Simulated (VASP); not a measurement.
# Lattice of TiAs across functionals and dispersion corrections

How close do the usual functionals, with and without dispersion, come to the cell of TiAs? The levels: LDA, PBEsol, r2SCAN, r2SCAN + rVV10 and PBEsol + D3(BJ). The start is a computed cell from the Materials Project.

Method: LDA; plane waves and PAW (Ti_sv, As), in the first sound run; inputs show where later runs differ, in VASP 6.6.1.

**Measured values to reproduce.**

“Properties of Binary Transition-Metal Arsenides (TAs)” (2012, arxiv:1205.3947) reports for TiAs, hexagonal TiP-type, by powder XRD, Rietveld (sintered polycrystal, 300 K): lattice constant a 3.64305 ± 1e-05 Å; lattice constant c 12.0555 ± 5e-05 Å.

This is a report of a sequence of runs, with most program output left out.

## (1) The structure

Before any relaxation, the start is as follows. Symmetry: P6_3/mmc, No. 194, hexagonal system. The conventional cell has a = 3.644 Å, b = 3.644 Å, c = 12.043 Å, α = 90.00°, β = 90.00°, γ = 120.00°. Ti has 6 As at 2.54 to 2.64 Å nearest. As has 6 Ti at 2.54 Å nearest. Nearest to As lie 6 Ti at 2.64 Å. Farther neighbours are not listed.

## (2) Relaxation with LDA

The start need not lie at this functional's minimum. ISIF = 3 frees volume, shape and positions, and EDIFFG sets the threshold on forces and stress at which the search stops. LDA, the lowest rung, knows the local density alone.

Contents of INCAR:

```
SYSTEM = TiAs
PREC = Accurate
ENCUT = 520
EDIFF = 1E-06
NELM = 100
ISMEAR = -1
SIGMA = 0.05
LREAL = .FALSE.
ALGO = Normal
GGA = CA
NBANDS = 42
LASPH = .TRUE.
LORBIT = 11
LWAVE = .FALSE.
LCHARG = .FALSE.
KPAR = 8
IBRION = 2
NSW = 60
ISIF = 3
EDIFFG = -0.01
```

Contents of POSCAR:

```
TiAs
1.0
    3.6444535024      0.0000000000      0.0000000000
   -1.8222267512      3.1561893160      0.0000000000
    0.0000000000      0.0000000000     12.0434802800
Ti As
4 4
Direct
    0.3333333300      0.6666666700      0.1174929600
    0.6666666700      0.3333333300      0.6174929600
    0.6666666700      0.3333333300      0.8825070400
    0.3333333300      0.6666666700      0.3825070400
    0.0000000000      0.0000000000      0.0000000000
    0.0000000000      0.0000000000      0.5000000000
    0.3333333300      0.6666666700      0.7500000000
    0.6666666700      0.3333333300      0.2500000000
```

Contents of KPOINTS:

```
Automatic mesh
0
Gamma
7 7 2
0 0 0
```

PAW data sets: Ti_sv and As (PBE family, release 64).

The run is started by

```sh
mpirun -np 8 vasp_std
```

Run time: 80 s. Hardware: 8 MPI ranks of AMD EPYC 7R43, shared host; peak memory 2 GiB.

The k-mesh is coarse for a metal. The PAW data sets were made with PBE, though LDA sets exist; this is a small mismatch. The run keeps the 24 symmetry operations of its start, so it cannot find a distortion of lower symmetry.

Relaxation path:

| step | energy less that of the first step (eV) | largest force (eV/Å) | pressure (GPa) | volume (Å³) |
| --- | --- | --- | --- | --- |
| 1 | 0.0000 | 0.1161 | -6.53 | 138.53 |
| 2 | -0.0018 | 0.0294 | 7.83 | 124.86 |
| 3 | -0.1539 | 0.0805 | -0.05 | 131.43 |
| 4 | -0.1538 | 0.0799 | 0.10 | 131.29 |
| 5 | -0.1554 | 0.0172 | 0.10 | 131.28 |
| 6 | -0.1555 | 0.0112 | 0.08 | 131.27 |
| 7 | -0.1556 | 0.0040 | -0.06 | 131.43 |

| conventional cell, symmetrised | before | after | change |
| --- | --- | --- | --- |
| a (Å) | 3.644 | 3.574 | -1.9 % |
| b (Å) | 3.644 | 3.574 | -1.9 % |
| c (Å) | 12.043 | 11.879 | -1.4 % |
| volume (Å³/atom) | 17.32 | 16.43 | -5.1 % |

Final coordinates:

```cif
data_structure
_symmetry_space_group_name_H-M 'P 1'
_symmetry_Int_Tables_number 1
_cell_length_a 3.5743
_cell_length_b 3.5743
_cell_length_c 11.8786
_cell_angle_alpha 90.000
_cell_angle_beta 90.000
_cell_angle_gamma 120.000
_cell_volume 131.43
loop_
_atom_site_label
_atom_site_type_symbol
_atom_site_fract_x
_atom_site_fract_y
_atom_site_fract_z
_atom_site_occupancy
Ti1 Ti 0.33333 0.66667 0.11686 1
Ti2 Ti 0.66667 0.33333 0.61686 1
Ti3 Ti 0.66667 0.33333 0.88314 1
Ti4 Ti 0.33333 0.66667 0.38314 1
As5 As 0.00000 0.00000 0.00000 1
As6 As 0.00000 0.00000 0.50000 1
As7 As 0.33333 0.66667 0.75000 1
As8 As 0.66667 0.33333 0.25000 1
```

Numbers from this step:

```
electrons                       : 68
bands                           : 42
irreducible k-points            : 16
symmetry operations             : 24
free energy (TOTEN)             : -64.1151 eV
energy at zero smearing         : -64.0999 eV
Fermi energy                    : 8.195 eV
pressure                        : -0.06119 GPa
metallic                        : yes
SCF cycles over all ionic steps : 65
```

It ends with a largest force of 0.004 eV/Å and a pressure of -0.06 GPa. The conventional cell has a = 3.574 and c = 11.879 Å.

## (3) Relaxation with PBEsol

This step: PBEsol; plane waves and PAW (Ti_sv, As) (VASP 6.6.1).

PBEsol restores the gradient expansion of exchange and is tuned for the cells of solids.

Changes to INCAR since step 2:

```diff
@@ -9,3 +9,3 @@
 ALGO = Normal
-GGA = CA
+GGA = PS
 NBANDS = 42
```

POSCAR is that of step 2.

KPOINTS is that of step 2.

The run is started by

```sh
mpirun -np 8 vasp_std
```

The job ended after 1.7 min (8 MPI ranks; peak memory 2.5 GiB; 14 min of CPU time).

The PAW data sets were made with PBE, which is usual practice but a small mismatch for other functionals.

Relaxation path:

| step | energy less that of the first step (eV) | largest force (eV/Å) | pressure (GPa) | volume (Å³) |
| --- | --- | --- | --- | --- |
| 1 | 0.0000 | 0.1054 | -3.57 | 138.53 |
| 2 | -0.0064 | 0.0270 | 3.76 | 130.94 |
| 3 | -0.0468 | 0.0683 | 0.02 | 134.51 |
| 4 | -0.0468 | 0.0677 | 0.10 | 134.43 |
| 5 | -0.0479 | 0.0159 | 0.08 | 134.44 |
| 6 | -0.0481 | 0.0092 | 0.07 | 134.44 |
| 7 | -0.0481 | 0.0030 | -0.06 | 134.59 |

| conventional cell, symmetrised | before | after | change |
| --- | --- | --- | --- |
| a (Å) | 3.644 | 3.603 | -1.1 % |
| b (Å) | 3.644 | 3.603 | -1.1 % |
| c (Å) | 12.043 | 11.972 | -0.6 % |
| volume (Å³/atom) | 17.32 | 16.82 | -2.8 % |

The relaxed structure:

```xyz
8
Lattice="3.6029 0.0000 0.0000 -1.8015 3.1202 0.0000 0.0000 0.0000 11.9724" Properties=species:S:1:pos:R:3 pbc="T T T"
Ti    0.0000    2.0801    1.3998
Ti    1.8015    1.0401    7.3860
Ti    1.8015    1.0401   10.5725
Ti    0.0000    2.0801    4.5863
As    0.0000    0.0000    0.0000
As    0.0000    0.0000    5.9862
As    0.0000    2.0801    8.9793
As    1.8015    1.0401    2.9931
```

Numbers from this step:

```yaml
free_energy_toten: -61.6788 eV
energy_at_zero_smearing: -61.6631 eV
fermi_energy: 8.131 eV
pressure: -0.05578 GPa
scf_cycles_over_all_ionic_steps: 64
```

It ends at 16.82 Å³/atom, -2.8 % from the start, with -0.06 GPa left. The conventional cell has a = 3.603 and c = 11.972 Å.

## (4) Relaxation with r2SCAN

This step: r2SCAN; plane waves and PAW (Ti_sv, As) (VASP 6.6.1).

r2SCAN adds the kinetic-energy density, costs more than a GGA and is run with LASPH.

Changes to INCAR since step 3:

```diff
@@ -9,5 +9,5 @@
 ALGO = Normal
-GGA = PS
+METAGGA = R2SCAN
+LASPH = .TRUE.
 NBANDS = 42
-LASPH = .TRUE.
 LORBIT = 11
```

POSCAR is that of step 3.

KPOINTS is that of step 3.

The run is started by

```sh
mpirun -np 8 vasp_std
```

The job ended after 2 min (8 MPI ranks; peak memory 2.5 GiB).

Little changed from the start: no atom moved by 0.005 Å and no cell edge by 0.1 %.

It ends at 17.32 Å³/atom, under 0.05 % from the start, with -0.03 GPa left. The conventional cell has a = 3.643 and c = 12.054 Å.

## (5) Relaxation with r2SCAN + rVV10

This step: r2SCAN with rVV10; plane waves and PAW (Ti_sv, As) (VASP 6.6.1).

LUSE_VDW switches on a nonlocal correlation term for dispersion.

Changes to INCAR since step 4:

```diff
@@ -10,2 +10,6 @@
 METAGGA = R2SCAN
+LUSE_VDW = .TRUE.
+IVDW_NL = 2
+BPARAM = 11.95
+CPARAM = 0.0093
 LASPH = .TRUE.
```

POSCAR is that of step 4.

KPOINTS is that of step 4.

The run is started by

```sh
mpirun -np 8 vasp_std
```

Elapsed: 9.1 min, on 8 MPI ranks; peak memory 4.3 GiB.

Step by step:

| step | energy less that of the first step (eV) | largest force (eV/Å) | pressure (GPa) | volume (Å³) |
| --- | --- | --- | --- | --- |
| 1 | 0.0000 | 0.0349 | -0.86 | 138.53 |
| 2 | -0.0003 | 0.0090 | 0.89 | 136.67 |
| 3 | -0.0027 | 0.0222 | 0.03 | 137.57 |
| 4 | -0.0029 | 0.0056 | 0.01 | 137.58 |

| conventional cell, symmetrised | before | after | change |
| --- | --- | --- | --- |
| a (Å) | 3.644 | 3.634 | -0.3 % |
| b (Å) | 3.644 | 3.634 | -0.3 % |
| c (Å) | 12.043 | 12.031 | -0.1 % |
| volume (Å³/atom) | 17.32 | 17.20 | -0.7 % |

Final coordinates:

```xyz
8
Lattice="3.6339 0.0000 0.0000 -1.8170 3.1471 0.0000 0.0000 0.0000 12.0306" Properties=species:S:1:pos:R:3 pbc="T T T"
Ti    0.0000    2.0980    1.4116
Ti    1.8170    1.0490    7.4269
Ti    1.8170    1.0490   10.6189
Ti    0.0000    2.0980    4.6036
As    0.0000    0.0000    0.0000
As    0.0000    0.0000    6.0153
As    0.0000    2.0980    9.0229
As    1.8170    1.0490    3.0076
```

It ends at 17.20 Å³/atom, -0.7 % from the start, with 0.01 GPa left. The conventional cell has a = 3.634 and c = 12.031 Å. Against plain r2SCAN, the dispersion term moves a by -0.3 % and c by -0.2 %.

## (6) Relaxation with PBEsol + D3(BJ)

This step: PBEsol with D3(BJ); plane waves and PAW (Ti_sv, As) (VASP 6.6.1).

A dispersion term adds the long-range attraction that semilocal functionals lack. D3 with Becke-Johnson damping keeps a finite attraction at short range.

Changes to INCAR since step 5:

```diff
@@ -9,9 +9,6 @@
 ALGO = Normal
-METAGGA = R2SCAN
-LUSE_VDW = .TRUE.
-IVDW_NL = 2
-BPARAM = 11.95
-CPARAM = 0.0093
+GGA = PS
+IVDW = 12
+NBANDS = 42
 LASPH = .TRUE.
-NBANDS = 42
 LORBIT = 11
```

POSCAR is that of step 5.

KPOINTS is that of step 5.

The run is started by

```sh
mpirun -np 8 vasp_std
```

Elapsed: 2.9 min, on 8 MPI ranks; peak memory 2.5 GiB; 22 min of CPU time.

It ends at 16.14 Å³/atom, -6.8 % from the start, with 0.00 GPa left. The conventional cell has a = 3.548 and c = 11.846 Å. Against plain PBEsol, the dispersion term moves a by -1.5 % and c by -1.1 %.

## (7) The cells as a table

This step: relaxed cells at several levels; plane waves and PAW (VASP 6.6.1).

No new run; the numbers come from the runs before.

Lengths are those of the conventional cell; cost is the wall time of each run, as given at its step, times its ranks, without the set-up around it. Results by level, by row:

| level | volume (Å³/atom) | change from the start (%) | a (Å) | c (Å) | cost (core minutes) |
| --- | --- | --- | --- | --- | --- |
| LDA | 16.43 | -5.1 | 3.574 | 11.88 | 10.7 |
| PBEsol | 16.82 | -2.8 | 3.603 | 11.97 | 13.7 |
| r2SCAN | 17.32 | 0 | 3.643 | 12.05 | 16.4 |
| r2SCAN + rVV10 | 17.2 | -0.7 | 3.634 | 12.03 | 73.1 |
| PBEsol + D3(BJ) | 16.14 | -6.8 | 3.548 | 11.85 | 22.8 |

## (8) What came out

```yaml
volume_lda: 16.43 Å³/atom
volume_pbesol: 16.82 Å³/atom
volume_r2scan: 17.32 Å³/atom
volume_r2scan_rvv10: 17.20 Å³/atom
volume_pbesol_d3_bj: 16.14 Å³/atom
```

For TiAs the levels give volumes between 16.14 Å³/atom (PBEsol + D3(BJ)) and 17.32 Å³/atom (r2SCAN), a spread of 7.3 %, while the cost of the finished runs spans a factor of 6.9. Within 1 % of experiment on every length: r2SCAN and r2SCAN + rVV10. The nearest, r2SCAN, is among the cheap ones. Thermal and zero-point expansion, often some tenths of a per cent in length, bear on this order: with the measured lengths lowered by an assumed 0.4 % the nearest becomes r2SCAN + rVV10. The costs hold the number of ionic steps as well as the price of the functional. Adding rVV10 to r2SCAN changes the volume by -0.7 % (a by -0.3 % and c by -0.2 %). Adding D3(BJ) to PBEsol changes the volume by -4.0 % (a by -1.5 % and c by -1.1 %). Within 0.02 Å all end in space group P6_3/mmc; the runs can't lower the symmetry of the start. The k-sampling is coarse for a metal, so the Fermi level, pressures and the shape of the cell carry errors. Each is a single relaxation on the plane waves of the start cell, so larger changes of volume carry a basis-set error that was not tested here.

Calculation against experiment:

| quantity | measured | LDA | PBEsol | r2SCAN | r2SCAN + rVV10 | PBEsol + D3(BJ) |
| --- | --- | --- | --- | --- | --- | --- |
| lattice constant a (Å) | 3.64305 | 3.574 (-1.9 %) | 3.603 (-1.1 %) | 3.643 (+0.0 %) | 3.634 (-0.3 %) | 3.548 (-2.6 %) |
| lattice constant c (Å) | 12.0555 | 11.879 (-1.5 %) | 11.972 (-0.7 %) | 12.054 (-0.0 %) | 12.031 (-0.2 %) | 11.846 (-1.7 %) |

Measured values from arxiv:1205.3947 (2012).

**Verdict.** For the lattice constant a, of the levels listed nearest comes r2SCAN (+0.0 %, good agreement) and farthest PBEsol + D3(BJ) (-2.6 %, a clear miss). For the lattice constant c, of the levels listed nearest comes r2SCAN (-0.0 %, good agreement) and farthest PBEsol + D3(BJ) (-1.7 %, fair agreement). The grades are ours: good and fair within 0.7 and 1.5 % for the lattice constant a and 0.8 and 2 % for the lattice constant c. Zero-point motion and thermal expansion (measured at up to 300 K) are not in the computed lattice constants.

[Lines on the potential files, build, host, timing and source positions are cut from VASP's logs without a mark.]

[Logs are printed without paths, hosts, clocks, repeated set-up lines and the standing remarks that a program may print on its own settings, such as how far it seeks lower states.]

[Hosts, paths, dates, database ids (printed as entryN), source tags and the programs' standing remarks are cut or masked in the printed files.]

[A measured line is paired with the nearest computed mode of its activity, which favours agreement.]

[In band tables of VASP the shares of atoms and orbitals are scaled to a sum of 1 inside the atoms' spheres.]
